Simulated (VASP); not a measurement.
# GdZn: how cutoff and mesh change the relaxed cell

Aim: test the relaxed volume of GdZn against cutoff and mesh. The starting structure is a measured crystal structure from the Crystallography Open Database. The first relaxation on each setting starts from this cell expanded by 3 % in volume.

Main program and level: VASP 6.6.1; Kohn-Sham DFT with plane waves and PAW; PBEsol.

The database entry behind the starting cell differs from later determinations by our own check (about 0.4 % long), so it need not match the best structure at ambient conditions.

**1. The structure**

The structure is cubic, space group Pm-3m (No. 221). The conventional cell has a = 3.618 Å, b = 3.618 Å, c = 3.618 Å, α = 90.00°, β = 90.00°, γ = 90.00°. Nearest to Gd lie 8 Zn at 3.13 Å. Zn has 8 Gd at 3.13 Å nearest. Farther neighbours are not listed.

**2. Reference relaxation**

This run starts from the cell of an earlier relaxation, which isn't shown; the restart sets up the plane waves anew.

INCAR reads:

```
SYSTEM = GdZn
PREC = Accurate
ENCUT = 450
EDIFF = 1E-06
NELM = 150
ISMEAR = 1
SIGMA = 0.15
LREAL = .FALSE.
ALGO = Normal
GGA = PS
NBANDS = 27
ISPIN = 2
MAGMOM = 7 0
LASPH = .TRUE.
LMAXMIX = 6
AMIX = 0.2
BMIX = 1E-04
AMIX_MAG = 0.8
BMIX_MAG = 1E-04
LORBIT = 11
LWAVE = .FALSE.
LCHARG = .FALSE.
KPAR = 4
IBRION = 2
NSW = 50
ISIF = 3
EDIFFG = -0.006
```

POSCAR reads:

```
GdZn
1.0
    3.5357627644      0.0000000000      0.0000000000
    0.0000000000      3.5357627644      0.0000000000
    0.0000000000      0.0000000000      3.5357627644
Gd Zn
1 1
Direct
    0.0000000000      0.0000000000      0.0000000000
    0.5000000000      0.5000000000      0.5000000000
```

KPOINTS reads:

```
Automatic mesh
0
Gamma
12 12 12
0 0 0
```

Potentials, in the order of the species: Gd and Zn (PBE family, release 64).

The run is started by

```sh
> mpirun -np 4 vasp_std
```

Log:

```text
[banner, memory and clock lines left out]
running    4 mpi-ranks, on    1 nodes
 distrk:  each k-point on    1 cores,    4 groups
 distr:  one band on    1 cores,    1 groups

 POSCAR found type information on POSCAR GdZn
 POSCAR found :  2 types and       2 ions
|                                                                             |
|               ----> ADVICE to this user running VASP <----                  |
|                                                                             |
|     You enforced a specific xc type in the INCAR file but a different       |
|     [... a line on the potential file left out ...]
|     I HOPE YOU KNOW WHAT YOU ARE DOING!                                     |
|                                                                             |

 LDA part: xc-table for (Slater+PW92), standard interpolation
 POSCAR, INCAR and KPOINTS ok, starting setup
 FFT: planning ... GRIDC
 FFT: planning ... GRID_SOFT
 FFT: planning ... GRID
 WAVECAR not read
 entering main loop
       N       E                     dE             d eps       ncg     rms          rms(c)
DAV:   1     0.162483332920E+03    0.16248E+03   -0.10229E+04 12329   0.492E+03
DAV:   2     0.125371202425E+02   -0.14995E+03   -0.12838E+03 11338   0.367E+02
DAV:   3    -0.955383655591E+01   -0.22091E+02   -0.21443E+02 12588   0.119E+02
DAV:   4    -0.123811788157E+02   -0.28273E+01   -0.28064E+01 17779   0.300E+01
DAV:   5    -0.125108127449E+02   -0.12963E+00   -0.12947E+00 15708   0.791E+00    0.423E+01
DAV:   6    -0.140917382127E+02   -0.15809E+01   -0.37742E+00 12357   0.605E+01    0.301E+01
DAV:   7    -0.143178419626E+02   -0.22610E+00   -0.71936E-01 15968   0.145E+01    0.323E+01
DAV:   8    -0.143220154136E+02   -0.41735E-02   -0.38416E-02 12412   0.103E+00    0.340E+01
DAV:   9    -0.143157740668E+02    0.62413E-02   -0.77490E-03 15448   0.892E-01    0.240E+01
DAV:  10    -0.143126890523E+02    0.30850E-02   -0.10211E-02 12712   0.147E+00    0.136E+01
DAV:  11    -0.143103612497E+02    0.23278E-02   -0.13679E-02 14688   0.145E+00    0.635E+00
DAV:  12    -0.143137818217E+02   -0.34206E-02   -0.76549E-03 13261   0.134E+00    0.273E+00
DAV:  13    -0.143136812528E+02    0.10057E-03   -0.59902E-04 14712   0.219E-01    0.884E-01
DAV:  14    -0.143136890388E+02   -0.77860E-05   -0.74425E-05 15525   0.834E-02    0.173E-01
DAV:  15    -0.143137002317E+02   -0.11193E-04   -0.13241E-05 13045   0.348E-02    0.955E-02
DAV:  16    -0.143136999657E+02    0.26596E-06   -0.10974E-06  9307   0.899E-03
   1 F= -.14313700E+02 E0= -.14313317E+02  d E =-.143137E+02  mag=     7.4449
[...]
2 F= -.14313740E+02 E0= -.14313349E+02  d E =-.399483E-04  mag=     7.4475
[...]
3 F= -.14313762E+02 E0= -.14313374E+02  d E =-.617247E-04  mag=     7.4445
 curvature:  -0.12 expect dE=-0.477E-04 dE for cont linesearch -0.477E-04
 ZBRENT: interpolating
 opt :   0.4166  next Energy=   -14.313798 (dE=-0.985E-04)
 bond charge predicted
       N       E                     dE             d eps       ncg     rms          rms(c)
DAV:   1    -0.143145693647E+02   -0.80812E-03   -0.52566E-03 12951   0.136E+00    0.126E+00
DAV:   2    -0.143138977689E+02    0.67160E-03   -0.15498E-03 11895   0.111E+00    0.378E-01
DAV:   3    -0.143138358942E+02    0.61875E-04   -0.15453E-04 15740   0.179E-01    0.271E-01
DAV:   4    -0.143138088318E+02    0.27062E-04   -0.22870E-05 15930   0.839E-02    0.439E-02
DAV:   5    -0.143137961770E+02    0.12655E-04   -0.14174E-05 16659   0.567E-02    0.102E-01
DAV:   6    -0.143137906338E+02    0.55432E-05   -0.57510E-06 12644   0.196E-02    0.862E-02
DAV:   7    -0.143137904194E+02    0.21440E-06   -0.11484E-06  7764   0.617E-03
   4 F= -.14313790E+02 E0= -.14313403E+02  d E =-.904537E-04  mag=     7.4463
 curvature:  -0.09 expect dE=-0.397E-07 dE for cont linesearch -0.397E-07
 trial: gam=-0.02915 g(F)=  0.108E-65 g(S)=  0.421E-06 ort = 0.140E-04 (trialstep = 0.883E+00)
 search vector abs. value=  0.480E-09
 reached required accuracy - stopping structural energy minimisation
```

It took 45 s on 4 MPI ranks of Intel Xeon 6975P-C (Granite Rapids), shared host; peak memory 0.98 GiB; 2.9 min of CPU time.

Lines that name or quote the potential files are left out of all logs, and their timing lines are given in words.

From OUTCAR (step 2):

```text
ion  position               nearest neighbor table
   1  0.000  0.000  0.000-   2 3.06   2 3.06   2 3.06   2 3.06   2 3.06   2 3.06   2 3.06   2 3.06

  LATTYP: Found a simple cubic cell.
 ALAT       =     3.5357627644

 Subroutine GETGRP returns: Found 48 space group operations
 (whereof 48 operations were pure point group operations)

The static configuration has the point symmetry O_h .

 Found     84 irreducible k-points:

   k-points           NKPTS =     84   k-points in BZ     NKDIM =     84   number of bands    NBANDS=     27

   dimension x,y,z NGX =    24 NGY =   24 NGZ =   24
   dimension x,y,z NGXF=    48 NGYF=   48 NGZF=   48

   ENCUT  =  450.0 eV  33.07 Ry    5.75 a.u.   6.12  6.12  6.12*2*pi/ulx,y,z

   NELECT =      30.0000    total number of electrons

 k-points in reciprocal lattice and weights: Automatic mesh
   0.00000000  0.00000000  0.00000000       0.001
   0.08333333  0.00000000  0.00000000       0.003
   0.16666667  0.00000000  0.00000000       0.003
   0.25000000  0.00000000  0.00000000       0.003
   0.33333333  0.00000000  0.00000000       0.003
   0.41666667  0.00000000  0.00000000       0.003
   0.50000000  0.00000000  0.00000000       0.002
   0.08333333  0.08333333  0.00000000       0.007
   0.16666667  0.08333333  0.00000000       0.014
[...]
0.50000000  0.50000000  0.41666667       0.003
   0.50000000  0.50000000  0.50000000       0.001

 average (electrostatic) potential at core
       1 -42.2361       2 -36.0312

 E-fermi :   3.1092

 spin component 1
 k-point     1 :       0.0000    0.0000    0.0000
  band No.  band energies     occupation
    ...
     15      -1.3849      1.00000
     16      -1.3849      1.00000
     17      -1.3434      1.00000
     18       2.5867      1.00000
     19       2.5867      1.00000
     20       7.6657      0.00000
     21       7.6657      0.00000
     22       7.6657      0.00000
     23       8.2008      0.00000
     24       8.2008      0.00000
    ...

 k-point     2 :       0.0833    0.0000    0.0000
  band No.  band energies     occupation
    ...
     15      -1.3814      1.00000
     16      -1.3814      1.00000
     17      -1.3428      1.00000
     18       2.6077      1.00001
     19       2.6123      1.00001
     20       6.9241      0.00000
     21       6.9241      0.00000
     22       7.6758      0.00000
     23       7.7953      0.00000
     24       8.9989      0.00000
    ...

 k-point     3 :       0.1667    0.0000    0.0000
  band No.  band energies     occupation
    ...
     15      -1.3700      1.00000
     16      -1.3700      1.00000
     17      -1.3411      1.00000
     18       2.5527      1.00000
     19       2.6847      1.00023
     20       6.0663     -0.00000
     21       6.0663     -0.00000
     22       7.1761      0.00000
     23       7.7036      0.00000
     24      10.0355      0.00000
    ...

 k-point     4 :       0.2500    0.0000    0.0000
  band No.  band energies     occupation
    ...
     15      -1.3526      1.00000
     16      -1.3526      1.00000
     17      -1.3385      1.00000
     18       2.1488      1.00000
     19       2.7899      1.00517
     20       5.3391     -0.00000
     21       5.3391     -0.00000
     22       7.0828      0.00000
     23       7.7422      0.00000
     24      11.0936      0.00000
    ...

 k-point     5 :       0.3333    0.0000    0.0000
  band No.  band energies     occupation
    ...
     15      -1.3360      1.00000
     16      -1.3341      1.00000
     17      -1.3341      1.00000
     18       1.3425      1.00000
     19       2.9034      1.03276
     20       4.7881     -0.00000
     21       4.7881     -0.00000
     22       7.6812      0.00000
     23       7.7818      0.00000
     24      11.8268      0.00000
    ...

 k-point     6 :       0.4167    0.0000    0.0000
  band No.  band energies     occupation
    ...
     15      -1.3341      1.00000
     16      -1.3197      1.00000
     17      -1.3197      1.00000
     18       0.3529      1.00000
     19       2.9927      0.98387
     20       4.4441     -0.00000
     21       4.4441     -0.00000
     22       7.8114      0.00000
     23       8.6366      0.00000
     24      11.3002      0.00000
    ...

  Total       -0.0024120     -0.0024120     -0.0024120      0.0000000     -0.0000000      0.0000000
  in kB       -0.0876372     -0.0876372     -0.0876372      0.0000000     -0.0000000      0.0000000
  external PRESSURE =      -0.0876372 kB  Pullay stress =       0.0000000 kB

  energy-cutoff  :      450.00
  volume of cell :       44.10
      direct lattice vectors                 reciprocal lattice vectors
     3.532910978  0.000000000  0.000000000     0.283052702 -0.000000000  0.000000000
     0.000000000  3.532910978 -0.000000000     0.000000000  0.283052702 -0.000000000
    -0.000000000  0.000000000  3.532910978    -0.000000000  0.000000000  0.283052702

 POSITION                                       TOTAL-FORCE (eV/Angst)
 -----------------------------------------------------------------------------------
      0.00000      0.00000      0.00000        -0.000000     -0.000000      0.000000
      1.76646      1.76646      1.76646         0.000000      0.000000      0.000000
 -----------------------------------------------------------------------------------
    total drift:                                0.000000      0.000000     -0.000000

  FREE ENERGIE OF THE ION-ELECTRON SYSTEM (eV)
  ---------------------------------------------------
  free  energy   TOTEN  =       -14.3137904194 eV

  energy  without entropy=      -14.3126275117  energy(sigma->0) =      -14.31340278

 reached required accuracy - stopping structural energy minimisation

 total charge
# of ion       s       p       d       f       tot
--------------------------------------------------
    1        2.052   5.570   0.593   6.996  15.211
    2        0.698   0.423   9.688   0.000  10.809
--------------------------------------------------
tot          2.750   5.993  10.280   6.996  26.020

 magnetization (x)
# of ion       s       p       d       f       tot
--------------------------------------------------
    1        0.002  -0.057   0.196   6.792   6.933
    2       -0.024   0.021   0.013   0.000   0.010
--------------------------------------------------
tot         -0.022  -0.036   0.209   6.792   6.943

[... 6 further parts left out ...]
```

The cell holds one magnetic atom, so no antiferromagnetic order fits into it. The PAW data sets were made with PBE, which is usual practice but a small mismatch for other functionals. The run keeps the 48 symmetry operations of its start, so it cannot find a distortion of lower symmetry.

The reference relaxation ends at 22.048 Å³ an atom.

**3. Relaxation with a cutoff of 340 eV**

Against step 2 the input has ENCUT = 340. This run starts from the cell of an earlier relaxation, which isn't shown; the restart sets up the plane waves anew.

INCAR: that of step 2 with these lines changed.

```diff
@@ -2,3 +2,3 @@
 PREC = Accurate
-ENCUT = 450
+ENCUT = 340
 EDIFF = 1E-06
```

POSCAR reads:

```
GdZn
1.0
    3.5219661286      0.0000000000      0.0000000000
    0.0000000000      3.5219661286      0.0000000000
    0.0000000000      0.0000000000      3.5219661286
Gd Zn
1 1
Direct
    0.0000000000      0.0000000000      0.0000000000
    0.5000000000      0.5000000000      0.5000000000
```

KPOINTS is that of step 2.

The run is started by

```sh
> mpirun -np 4 vasp_std
```

Log:

```text
[banner, memory and clock lines left out]
running    4 mpi-ranks, on    1 nodes
[...]
[... a notice as in an earlier step ...]

 LDA part: xc-table for (Slater+PW92), standard interpolation
 POSCAR, INCAR and KPOINTS ok, starting setup
[...]
entering main loop
       N       E                     dE             d eps       ncg     rms          rms(c)
DAV:   1     0.143671274730E+03    0.14367E+03   -0.89819E+03 12023   0.291E+03
DAV:   2     0.816591685247E+01   -0.13551E+03   -0.11842E+03 10255   0.282E+02
DAV:   3    -0.963129121316E+01   -0.17797E+02   -0.17366E+02 10734   0.919E+01
DAV:   4    -0.124172095181E+02   -0.27859E+01   -0.27664E+01 17428   0.259E+01
[...]
DAV:  13    -0.142680316325E+02   -0.37699E-04   -0.46283E-04 14615   0.160E-01    0.284E-01
DAV:  14    -0.142680698589E+02   -0.38226E-04   -0.69127E-05 14314   0.650E-02    0.769E-02
DAV:  15    -0.142680704998E+02   -0.64089E-06   -0.58685E-06 13478   0.174E-02
   1 F= -.14268070E+02 E0= -.14267678E+02  d E =-.142681E+02  mag=     7.4329
[... from here on, the cycles between the ionic steps are left out ...]
   2 F= -.14268112E+02 E0= -.14267722E+02  d E =-.418887E-04  mag=     7.4349
   3 F= -.14268110E+02 E0= -.14267720E+02  d E =-.391337E-04  mag=     7.4334
   4 F= -.14268112E+02 E0= -.14267722E+02  d E =-.414878E-04  mag=     7.4338
   5 F= -.14268113E+02 E0= -.14267723E+02  d E =-.424180E-04  mag=     7.4339
   6 F= -.14268113E+02 E0= -.14267723E+02  d E =-.425467E-04  mag=     7.4335
   7 F= -.14268108E+02 E0= -.14267720E+02  d E =0.545062E-05  mag=     7.4352
   8 F= -.14268114E+02 E0= -.14267726E+02  d E =-.120539E-05  mag=     7.4335
[...]
reached required accuracy - stopping structural energy minimisation
```

The job ended after 70 s (4 MPI ranks; peak memory 0.83 GiB; 3.7 min of CPU time).

From OUTCAR (step 3):

```text
  Total        0.0037201      0.0037201      0.0037201     -0.0000000     -0.0000000     -0.0000000
  in kB        0.1360926      0.1360926      0.1360926     -0.0000000     -0.0000000     -0.0000000
  external PRESSURE =       0.1360926 kB  Pullay stress =       0.0000000 kB

 POSITION                                       TOTAL-FORCE (eV/Angst)
 -----------------------------------------------------------------------------------
      0.00000      0.00000      0.00000        -0.000000     -0.000000      0.000000
      1.76244      1.76244      1.76244         0.000000      0.000000      0.000000
 -----------------------------------------------------------------------------------
    total drift:                                0.000000      0.000000     -0.000000

  FREE ENERGIE OF THE ION-ELECTRON SYSTEM (eV)
  ---------------------------------------------------
  free  energy   TOTEN  =       -14.2681142519 eV

  energy  without entropy=      -14.2669500483  energy(sigma->0) =      -14.26772618

 magnetization (x)
# of ion       s       p       d       f       tot
--------------------------------------------------
    1        0.002  -0.052   0.195   6.789   6.934
    2       -0.024   0.020   0.013   0.000   0.009
--------------------------------------------------
tot         -0.022  -0.032   0.208   6.789   6.943

[... 2 parts as in an earlier step ...]

[... 2 further parts left out ...]
[key lines of the parts left out:]
E-fermi :   3.1431
```

With a cutoff of 340 eV the cell ends at 21.898 Å³ an atom, -0.68 % from the reference.

**4. Relaxation with a 7×7×7 mesh**

Against step 2 the input has a 7×7×7 mesh. This run starts from the cell of an earlier relaxation, which isn't shown; the restart sets up the plane waves anew.

INCAR: that of step 3 with these lines changed.

```diff
@@ -2,3 +2,3 @@
 PREC = Accurate
-ENCUT = 340
+ENCUT = 450
 EDIFF = 1E-06
```

POSCAR reads:

```
GdZn
1.0
    3.5351474546      0.0000000000      0.0000000000
    0.0000000000      3.5351474546      0.0000000000
    0.0000000000      0.0000000000      3.5351474546
Gd Zn
1 1
Direct
    0.0000000000      0.0000000000      0.0000000000
    0.5000000000      0.5000000000      0.5000000000
```

KPOINTS reads:

```
Automatic mesh
0
Gamma
7 7 7
0 0 0
```

The run is started by

```sh
> mpirun -np 4 vasp_std
```

Log:

```text
[... set-up lines as in an earlier step ...]
 entering main loop
       N       E                     dE             d eps       ncg     rms          rms(c)
DAV:   1     0.163676319146E+03    0.16368E+03   -0.10164E+04  2911   0.481E+03
DAV:   2     0.131693625114E+02   -0.15051E+03   -0.12792E+03  2738   0.370E+02
DAV:   3    -0.953361167667E+01   -0.22703E+02   -0.21955E+02  2969   0.121E+02
DAV:   4    -0.123765165944E+02   -0.28429E+01   -0.28180E+01  4224   0.298E+01
[...]
DAV:  18    -0.143251451735E+02   -0.18196E-04   -0.76426E-05  3535   0.626E-02    0.348E-01
DAV:  19    -0.143251466481E+02   -0.14746E-05   -0.84577E-06  3135   0.437E-02    0.469E-02
DAV:  20    -0.143251471596E+02   -0.51143E-06   -0.18105E-06  2090   0.247E-02
   1 F= -.14325147E+02 E0= -.14325319E+02  d E =-.143251E+02  mag=     7.4351
[...]
2 F= -.14325190E+02 E0= -.14325381E+02  d E =-.431867E-04  mag=     7.4340
[...]
3 F= -.14325236E+02 E0= -.14325413E+02  d E =-.892689E-04  mag=     7.4337
[...]
4 F= -.14325233E+02 E0= -.14325414E+02  d E =-.860916E-04  mag=     7.4348
[...]
5 F= -.14325236E+02 E0= -.14325417E+02  d E =-.889740E-04  mag=     7.4342
[...]
reached required accuracy - stopping structural energy minimisation
```

Elapsed: 41 s, on 4 MPI ranks; peak memory 0.66 GiB.

Parts of OUTCAR (step 4):

```text
  Total       -0.0077387     -0.0077387     -0.0077387     -0.0000000     -0.0000000      0.0000000
  in kB       -0.2814303     -0.2814303     -0.2814303     -0.0000000     -0.0000000      0.0000000
  external PRESSURE =      -0.2814303 kB  Pullay stress =       0.0000000 kB

 POSITION                                       TOTAL-FORCE (eV/Angst)
 -----------------------------------------------------------------------------------
      0.00000      0.00000      0.00000        -0.000000     -0.000000      0.000000
      1.76593      1.76593      1.76593         0.000000      0.000000      0.000000
 -----------------------------------------------------------------------------------
    total drift:                                0.000000      0.000000     -0.000000

  FREE ENERGIE OF THE ION-ELECTRON SYSTEM (eV)
  ---------------------------------------------------
  free  energy   TOTEN  =       -14.3252361335 eV

  energy  without entropy=      -14.3257775267  energy(sigma->0) =      -14.32541660

 magnetization (x)
# of ion       s       p       d       f       tot
--------------------------------------------------
    1        0.002  -0.057   0.195   6.789   6.928
    2       -0.026   0.021   0.013   0.000   0.008
--------------------------------------------------
tot         -0.024  -0.036   0.208   6.789   6.936

[... 1 part as in an earlier step ...]

[... 3 further parts left out ...]
[key lines of the parts left out:]
E-fermi :   3.0858
```

With a 7×7×7 mesh the cell ends at 22.028 Å³ an atom, -0.09 % from the reference.

(Continued in part 2 of 2.)

[Lines on the potential files, build, host, timing and source positions are cut from VASP's logs without a mark.]

[Logs are printed without paths, hosts, clocks, repeated set-up lines and the standing remarks that a program may print on its own settings, such as how far it seeks lower states.]

[Hosts, paths, dates, database ids (printed as entryN), source tags and the programs' standing remarks are cut or masked in the printed files.]
